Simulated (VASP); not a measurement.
# H4BrN (P4/nmm) in VASP: further runs

The runs below take H4BrN through single point, with r2SCAN.

Program: VASP 6.6.1. These are calculated values, not measurements. Logs are shortened: lines on timing, memory, paths and dates and some standing lists are left out, and cuts for length are marked.

## Step 1: The cell of the first run

It takes space group P4/nmm (No. 129, tetragonal). Conventional cell: a = 5.655 Å, b = 5.655 Å, c = 4.045 Å, α = 90.00°, β = 90.00°, γ = 90.00°. H (site symmetry m) has 1 N at 1.03 Å within 1.4 Å. Within 3.1 Å of Br (site symmetry 4mm) lie 4 H at 2.38 Å. Within 1.4 Å of N (site symmetry -4m2) lie 4 H at 1.03 Å.

## Step 2: Single point, r2SCAN

Input file POSCAR:

```
H4BrN
1.0
    5.6554692200      0.0000000000      0.0000000000
    0.0000000000      5.6554692200      0.0000000000
    0.0000000000      0.0000000000      4.0445731800
H Br N
8 2 2
Direct
    0.0000000000      0.1490927746      0.1472627698
    0.3509072254      0.5000000000      0.1472627698
    0.0000000000      0.8509072254      0.1472627698
    0.6490927746      0.5000000000      0.1472627698
    0.5000000000      0.3509072254      0.8527372302
    0.8509072254      0.0000000000      0.8527372302
    0.5000000000      0.6490927746      0.8527372302
    0.1490927746      0.0000000000      0.8527372302
    0.0000000000      0.5000000000      0.4731327951
    0.5000000000      0.0000000000      0.5268672049
    0.0000000000      0.0000000000      0.0000000000
    0.5000000000      0.5000000000      0.0000000000
```

Input file INCAR.step1:

```
PREC = Accurate
ENCUT = 520
ISMEAR = -1
SIGMA = 0.02
LREAL = False
LASPH = True
NELM = 60
NBANDS = 28
GGA = PE
ALGO = Normal
EDIFF = 1E-4
LWAVE = True
LCHARG = False
```

Input file INCAR.step2:

```
PREC = Accurate
ENCUT = 520
EDIFF = 1E-7
ISMEAR = -1
SIGMA = 0.02
LREAL = False
LASPH = True
NELM = 60
ALGO = Normal
ISIF = 2
LWAVE = False
LCHARG = False
METAGGA = R2SCAN
LMIXTAU = True
NBANDS = 28
ISTART = 1
```

Input file KPOINTS:

```
regular mesh
0
Gamma
  6 6 8
```

Potentials or basis: VASP PAW PBE potentials, release 64 (H, Br, N).

Run with:

```sh
$ cat potpaw_PBE.64/H/POTCAR potpaw_PBE.64/Br/POTCAR potpaw_PBE.64/N/POTCAR > POTCAR
$ cp INCAR.step1 INCAR
$ mpirun -np 1 vasp_std > vasp.out
$ cp INCAR.step2 INCAR
$ mpirun -np 1 vasp_std > vasp.out
```

OUTCAR:

```text
PREC = Accurate
   ENCUT = 520
   EDIFF = 1E-7
   ISMEAR = -1
   LREAL = False
   LASPH = True
   NELM = 60
   ISIF = 2
   METAGGA = R2SCAN
   ISTART = 1

 ion  position               nearest neighbor table
   1  0.000  0.149  0.147-  11 1.03
   2  0.351  0.500  0.147-  12 1.03
   3  0.000  0.851  0.147-  11 1.03
   4  0.649  0.500  0.147-  12 1.03
   5  0.500  0.351  0.853-  12 1.03
   6  0.851  0.000  0.853-  11 1.03
   7  0.500  0.649  0.853-  12 1.03
   8  0.149  0.000  0.853-  11 1.03
   9  0.000  0.500  0.473-
  10  0.500  0.000  0.527-
  11  0.000  0.000  0.000-   1 1.03   3 1.03   6 1.03   8 1.03
  12  0.500  0.500  0.000-   2 1.03   4 1.03   5 1.03   7 1.03

  LATTYP: Found a simple tetragonal cell.
 ALAT       =     5.6554692200
 C/A-ratio  =     0.7151613814

  Lattice vectors:

 A1 = (   5.6554692200,   0.0000000000,   0.0000000000)
 A2 = (   0.0000000000,   5.6554692200,   0.0000000000)
 A3 = (   0.0000000000,   0.0000000000,   4.0445731800)

Analysis of symmetry for initial positions (statically):
=====================================================================
 Subroutine PRICEL returns:
 Original cell was already a primitive cell.

 Routine SETGRP: Setting up the symmetry group for a
 simple tetragonal supercell.

 Subroutine GETGRP returns: Found 16 space group operations
 (whereof  8 operations were pure point group operations)
 out of a pool of 16 trial point group operations.

The static configuration has the point symmetry D_2d.
 The point group associated with its full space group is D_4h.

Analysis of symmetry for dynamics (positions and initial velocities):
=====================================================================
 Subroutine PRICEL returns:
 Original cell was already a primitive cell.

 Routine SETGRP: Setting up the symmetry group for a
 simple tetragonal supercell.

 Subroutine GETGRP returns: Found 16 space group operations
 (whereof  8 operations were pure point group operations)
 out of a pool of 16 trial point group operations.

The dynamic configuration has the point symmetry D_2d.
 The point group associated with its full space group is D_4h.

 Subroutine INISYM returns: Found 16 space group operations
 (whereof  8 operations are pure point group operations),
 and found     1 'primitive' translations
[... 121 lines left out ...]
   ISIF   =      2    stress and relaxation
   ISYM   =      2    0-nonsym 1-usesym 2-fastsym
   POTIM  = 0.5000    time-step for ionic-motion
   TEBEG  =    0.0;   TEEND  =   0.0 temperature during run
   PSTRESS=    0.0 pullay stress
   NELECT =      32.0000    total number of electrons
   NUPDOWN=      -1.0000    fix difference up-down
   EMIN   =  10.00;   EMAX   =-10.00  energy-range for DOS
   EFERMI =   0.00;   METHOD = LEGACY
   ISMEAR =    -1;   SIGMA  =   0.02  broadening in eV -4-tet -1-fermi 0-gaus
   EFERMI_NEDOS =   21; number of points for ismear=-14 and -15
   IALGO  =     38    algorithm
   IMIX   =      4    mixing-type and parameters
     AMIX     =   0.40;   BMIX     =  1.00
     AMIX_MAG =   1.60;   BMIX_MAG =  1.00
  volume/ion in A,a.u.               =      10.78        72.75
  Fermi-wavevector in a.u.,A,eV,Ry     =   1.027673  1.942020 14.369266  1.056111
  Thomas-Fermi vector in A             =   2.161630
   LORBIT       =      0    0 simple, 1 ext, 2 COOP (PROOUT), +10 PAW based schemes
   METAGGA = R2SCAN    functional components
   LHFCALC =     F    Hartree Fock is set to
   AEXX    =    0.0000 exact exchange contribution
   IVDW    =     0    specifies the selected vdW correction
   LEPSILON=     F    determine dielectric tensor
   LRPA    =     F    only Hartree local field effects (RPA)
 non-spin polarized calculation
  energy-cutoff  :      520.00
  volume of cell :      129.36
 maximum number of plane-waves:      3516
   NGX = 21   NGY = 21   NGZ = 15

 number of electron      31.9999992 magnetization

 Free energy of the ion-electron system (eV)
  ---------------------------------------------------
  ext. energy  EPLUGINS =         0.00000000
  ---------------------------------------------------
  free energy    TOTEN  =       -79.41923448 eV

  energy without entropy =      -79.41923448  energy(sigma->0) =      -79.41923448

 E-fermi :  -0.4375     XC(G=0):  -8.6053

 val. band max:       -0.8876854515   @ k =   0.0000   0.0000   0.0000
 cond. band min:       4.1163796530   @ k =   0.0000   0.0000   0.0000
 fundamental gap:      5.0040651046
 Fermi energy:        -0.4374603414

 k-point     1 :       0.0000    0.0000    0.0000
  band No.  band energies     occupation
      1     -20.0434      2.00000
      2     -19.9080      2.00000
      3     -13.9527      2.00000
      4     -13.7993      2.00000
      5      -8.8997      2.00000
      6      -8.8997      2.00000
[... 733 lines left out ...]
     27       9.2730      0.00000
     28       9.2730      0.00000

 [... further k-points ...]

------------------------ aborting loop because EDIFF is reached ----------------------------------------

  FORCE on cell =-STRESS in cart. coord.  units (eV):
  Direction    XX          YY          ZZ          XY          YZ          ZX
  --------------------------------------------------------------------------------------
  -------------------------------------------------------------------------------------
  Total        0.5487625      0.5487625      0.4010494      0.0000000      0.0000000      0.0000000
  in kB        6.7964952      6.7964952      4.9670495      0.0000000      0.0000000      0.0000000
  external PRESSURE =       6.1866800 kB  Pullay stress =       0.0000000 kB

 VOLUME and BASIS-vectors are now :
 -----------------------------------------------------------------------------
  energy-cutoff  :      520.00
  volume of cell :      129.36
      direct lattice vectors                 reciprocal lattice vectors
     5.655469220  0.000000000  0.000000000     0.176819988  0.000000000  0.000000000
     0.000000000  5.655469220  0.000000000     0.000000000  0.176819988  0.000000000
     0.000000000  0.000000000  4.044573180     0.000000000  0.000000000  0.247244877

 POSITION                                       TOTAL-FORCE (eV/Angst)
 -----------------------------------------------------------------------------------
      0.00000      0.84319      0.59562         0.000000      0.047291      0.029006
      1.98455      2.82773      0.59562        -0.047291      0.000000      0.029006
      0.00000      4.81228      0.59562         0.000000     -0.047291      0.029006
      3.67092      2.82773      0.59562         0.047291      0.000000      0.029006
      2.82773      1.98455      3.44896         0.000000     -0.047291     -0.029006
      4.81228      0.00000      3.44896        -0.047291     -0.000000     -0.029006
      2.82773      3.67092      3.44896         0.000000      0.047291     -0.029006
      0.84319      0.00000      3.44896         0.047291     -0.000000     -0.029006
      0.00000      2.82773      1.91362         0.000000     -0.000000     -0.008284
      2.82773      0.00000      2.13095         0.000000     -0.000000      0.008284
      0.00000      0.00000      0.00000         0.000000      0.000000     -0.000000
      2.82773      2.82773      0.00000         0.000000     -0.000000     -0.000000
 -----------------------------------------------------------------------------------
    total drift:                                0.000000     -0.000000     -0.000000

  FREE ENERGIE OF THE ION-ELECTRON SYSTEM (eV)
  ---------------------------------------------------
  free  energy   TOTEN  =       -79.4192344826 eV

  energy  without entropy=      -79.4192344826  energy(sigma->0) =      -79.41923448
```

OUTCAR.step1:

```text
PREC = Accurate
   ENCUT = 520
   ISMEAR = -1
   LREAL = False
   LASPH = True
   NELM = 60
[... 1005 lines left out ...]
      2.82773      0.00000      2.13095         0.000000      0.000000      0.105568
      0.00000      0.00000      0.00000        -0.000000      0.000000      0.000000
      2.82773      2.82773      0.00000        -0.000000      0.000000      0.000000
 -----------------------------------------------------------------------------------
    total drift:                                0.000000     -0.000000     -0.000000

  FREE ENERGIE OF THE ION-ELECTRON SYSTEM (eV)
  ---------------------------------------------------
  free  energy   TOTEN  =       -53.5252686661 eV

  energy  without entropy=      -53.5252686661  energy(sigma->0) =      -53.52526867
```

Run time: 16 min. Hardware: 1 thread of Intel Xeon 8259CL, shared host; peak memory 0.33 GiB.

Results:

```yaml
Free_energy: -79.4192 eV
Pressure: 0.6 GPa
Largest_force: 0.055 eV/Å
Band_gap_on_the_k_mesh: 5.00 eV
```

Forces on the atoms (eV/Å):
```
H    0.000  0.047  0.029
H   -0.047  0.000  0.029
H    0.000 -0.047  0.029
H    0.047  0.000  0.029
H    0.000 -0.047 -0.029
H   -0.047  0.000 -0.029
H    0.000  0.047 -0.029
H    0.047  0.000 -0.029
Br   0.000  0.000 -0.008
Br   0.000  0.000  0.008
N    0.000  0.000  0.000
N    0.000  0.000  0.000
```

Caveat: the PAW data sets were made with another functional, which shifts forces and pressure a little. r2SCAN opens gaps a little over a GGA but as a rule still falls short of measured ones.

## Step 3: Single point, r2SCAN

This run uses another cell than the first one, of 11.00 Å³/atom.

Input file POSCAR:

```
H4BrN
1.0
    5.6944736800      0.0000000000      0.0000000000
    0.0000000000      5.6944736800      0.0000000000
    0.0000000000      0.0000000000      4.0724676700
H Br N
8 2 2
Direct
    0.0000000000      0.1481753736      0.1461268640
    0.3518246264      0.5000000000      0.1461268640
    0.0000000000      0.8518246264      0.1461268640
    0.6481753736      0.5000000000      0.1461268640
    0.5000000000      0.3518246264      0.8538731360
    0.8518246264      0.0000000000      0.8538731360
    0.5000000000      0.6481753736      0.8538731360
    0.1481753736      0.0000000000      0.8538731360
    0.0000000000      0.5000000000      0.4669389619
    0.5000000000      0.0000000000      0.5330610381
    0.0000000000      0.0000000000      0.0000000000
    0.5000000000      0.5000000000      0.0000000000
```

Input file INCAR.step1:

```
ALGO     = Normal         # electronic algorithm
EDIFF    = 1E-4           # SCF threshold, eV
ENCUT    = 520            # plane-wave cutoff, eV
GGA      = PE             # functional
ISMEAR   = -1             # smearing method
LASPH    = True           # aspherical terms in the spheres
LCHARG   = False          # write CHGCAR
LREAL    = False          # projectors in reciprocal space
LWAVE    = True           # write WAVECAR
NBANDS   = 28             # bands
NELM     = 100            # most SCF steps
PREC     = Accurate       # precision mode
SIGMA    = 0.02           # smearing width, eV
```

Input file INCAR.step2:

```
ALGO     = Normal         # electronic algorithm
EDIFF    = 1E-6           # SCF threshold, eV
ENCUT    = 520            # plane-wave cutoff, eV
ISIF     = 2              # what is computed and relaxed
ISMEAR   = -1             # smearing method
ISTART   = 1            
LASPH    = True           # aspherical terms in the spheres
LCHARG   = False          # write CHGCAR
LMIXTAU  = True         
LREAL    = False          # projectors in reciprocal space
LWAVE    = False          # write WAVECAR
METAGGA  = R2SCAN         # meta-GGA
NBANDS   = 28             # bands
NELM     = 100            # most SCF steps
PREC     = Accurate       # precision mode
SIGMA    = 0.02           # smearing width, eV
```

Input file KPOINTS:

```
k-points
0
Gamma
  6 6 8
```

Potentials or basis: VASP PAW PBE potentials, release 64 (H, Br, N).

Run with:

```sh
$ cat potpaw_PBE.64/H/POTCAR potpaw_PBE.64/Br/POTCAR potpaw_PBE.64/N/POTCAR > POTCAR
$ cp INCAR.step1 INCAR
$ mpirun -np 1 vasp_std > vasp.out
$ cp INCAR.step2 INCAR
$ mpirun -np 1 vasp_std > vasp.out
```

It took 16 min on 1 thread of Intel Xeon 8259CL, shared host; peak memory 0.34 GiB.

The run converged. Its results:

| Item | Value |
| --- | --- |
| Free energy | -79.4270 eV |
| Pressure | 0.2 GPa |
| Largest force | 0.054 eV/Å |
| Band gap on the k mesh | 4.94 eV |

Forces in eV/Å, atoms in the order of the input:
```
H    0.000  0.046  0.030
H   -0.046  0.000  0.030
H    0.000 -0.046  0.030
H    0.046  0.000  0.030
H    0.000 -0.046 -0.030
H   -0.046  0.000 -0.030
H    0.000  0.046 -0.030
H    0.046  0.000 -0.030
Br   0.000  0.000 -0.007
Br   0.000  0.000  0.007
N    0.000  0.000  0.000
N    0.000  0.000  0.000
```

Stress tensor (GPa, compression positive):
```
0.28 0.00 0.00
0.00 0.28 0.00
0.00 0.00 0.18
```

Levels at points of the mesh, in eV from the valence-band top:
| k point | band 12 | band 13 | band 14 | band 15 | band 16 | band 17 | band 18 | band 19 | band 20 | band 21 |
| --- | --- | --- | --- | --- | --- | --- | --- | --- | --- | --- |
| (0.00, 0.00, 0.00) | -0.95 | -0.05 | -0.05 | -0.04 | 0.00 | 4.94 | 6.22 | 7.47 | 7.66 | 7.70 |
| (0.50, 0.00, 0.00) | -1.03 | -0.57 | -0.57 | -0.07 | -0.07 | 6.74 | 6.74 | 8.44 | 8.44 | 9.43 |
| (0.50, 0.50, 0.00) | -1.76 | -0.15 | -0.15 | -0.14 | -0.14 | 7.85 | 7.85 | 8.84 | 8.84 | 9.68 |
| (0.00, 0.00, 0.50) | -1.31 | -1.31 | -1.29 | -0.14 | -0.14 | 7.78 | 8.48 | 8.69 | 8.69 | 8.76 |
| (0.50, 0.00, 0.50) | -1.22 | -0.78 | -0.78 | -0.52 | -0.52 | 7.35 | 7.35 | 8.43 | 8.43 | 8.94 |
| (0.50, 0.50, 0.50) | -0.96 | -0.91 | -0.91 | -0.04 | -0.04 | 6.43 | 6.43 | 7.34 | 7.34 | 8.75 |

Caveat: the PAW data sets were made with another functional, which shifts forces and pressure a little. r2SCAN opens gaps a little over a GGA but as a rule still falls short of measured ones.
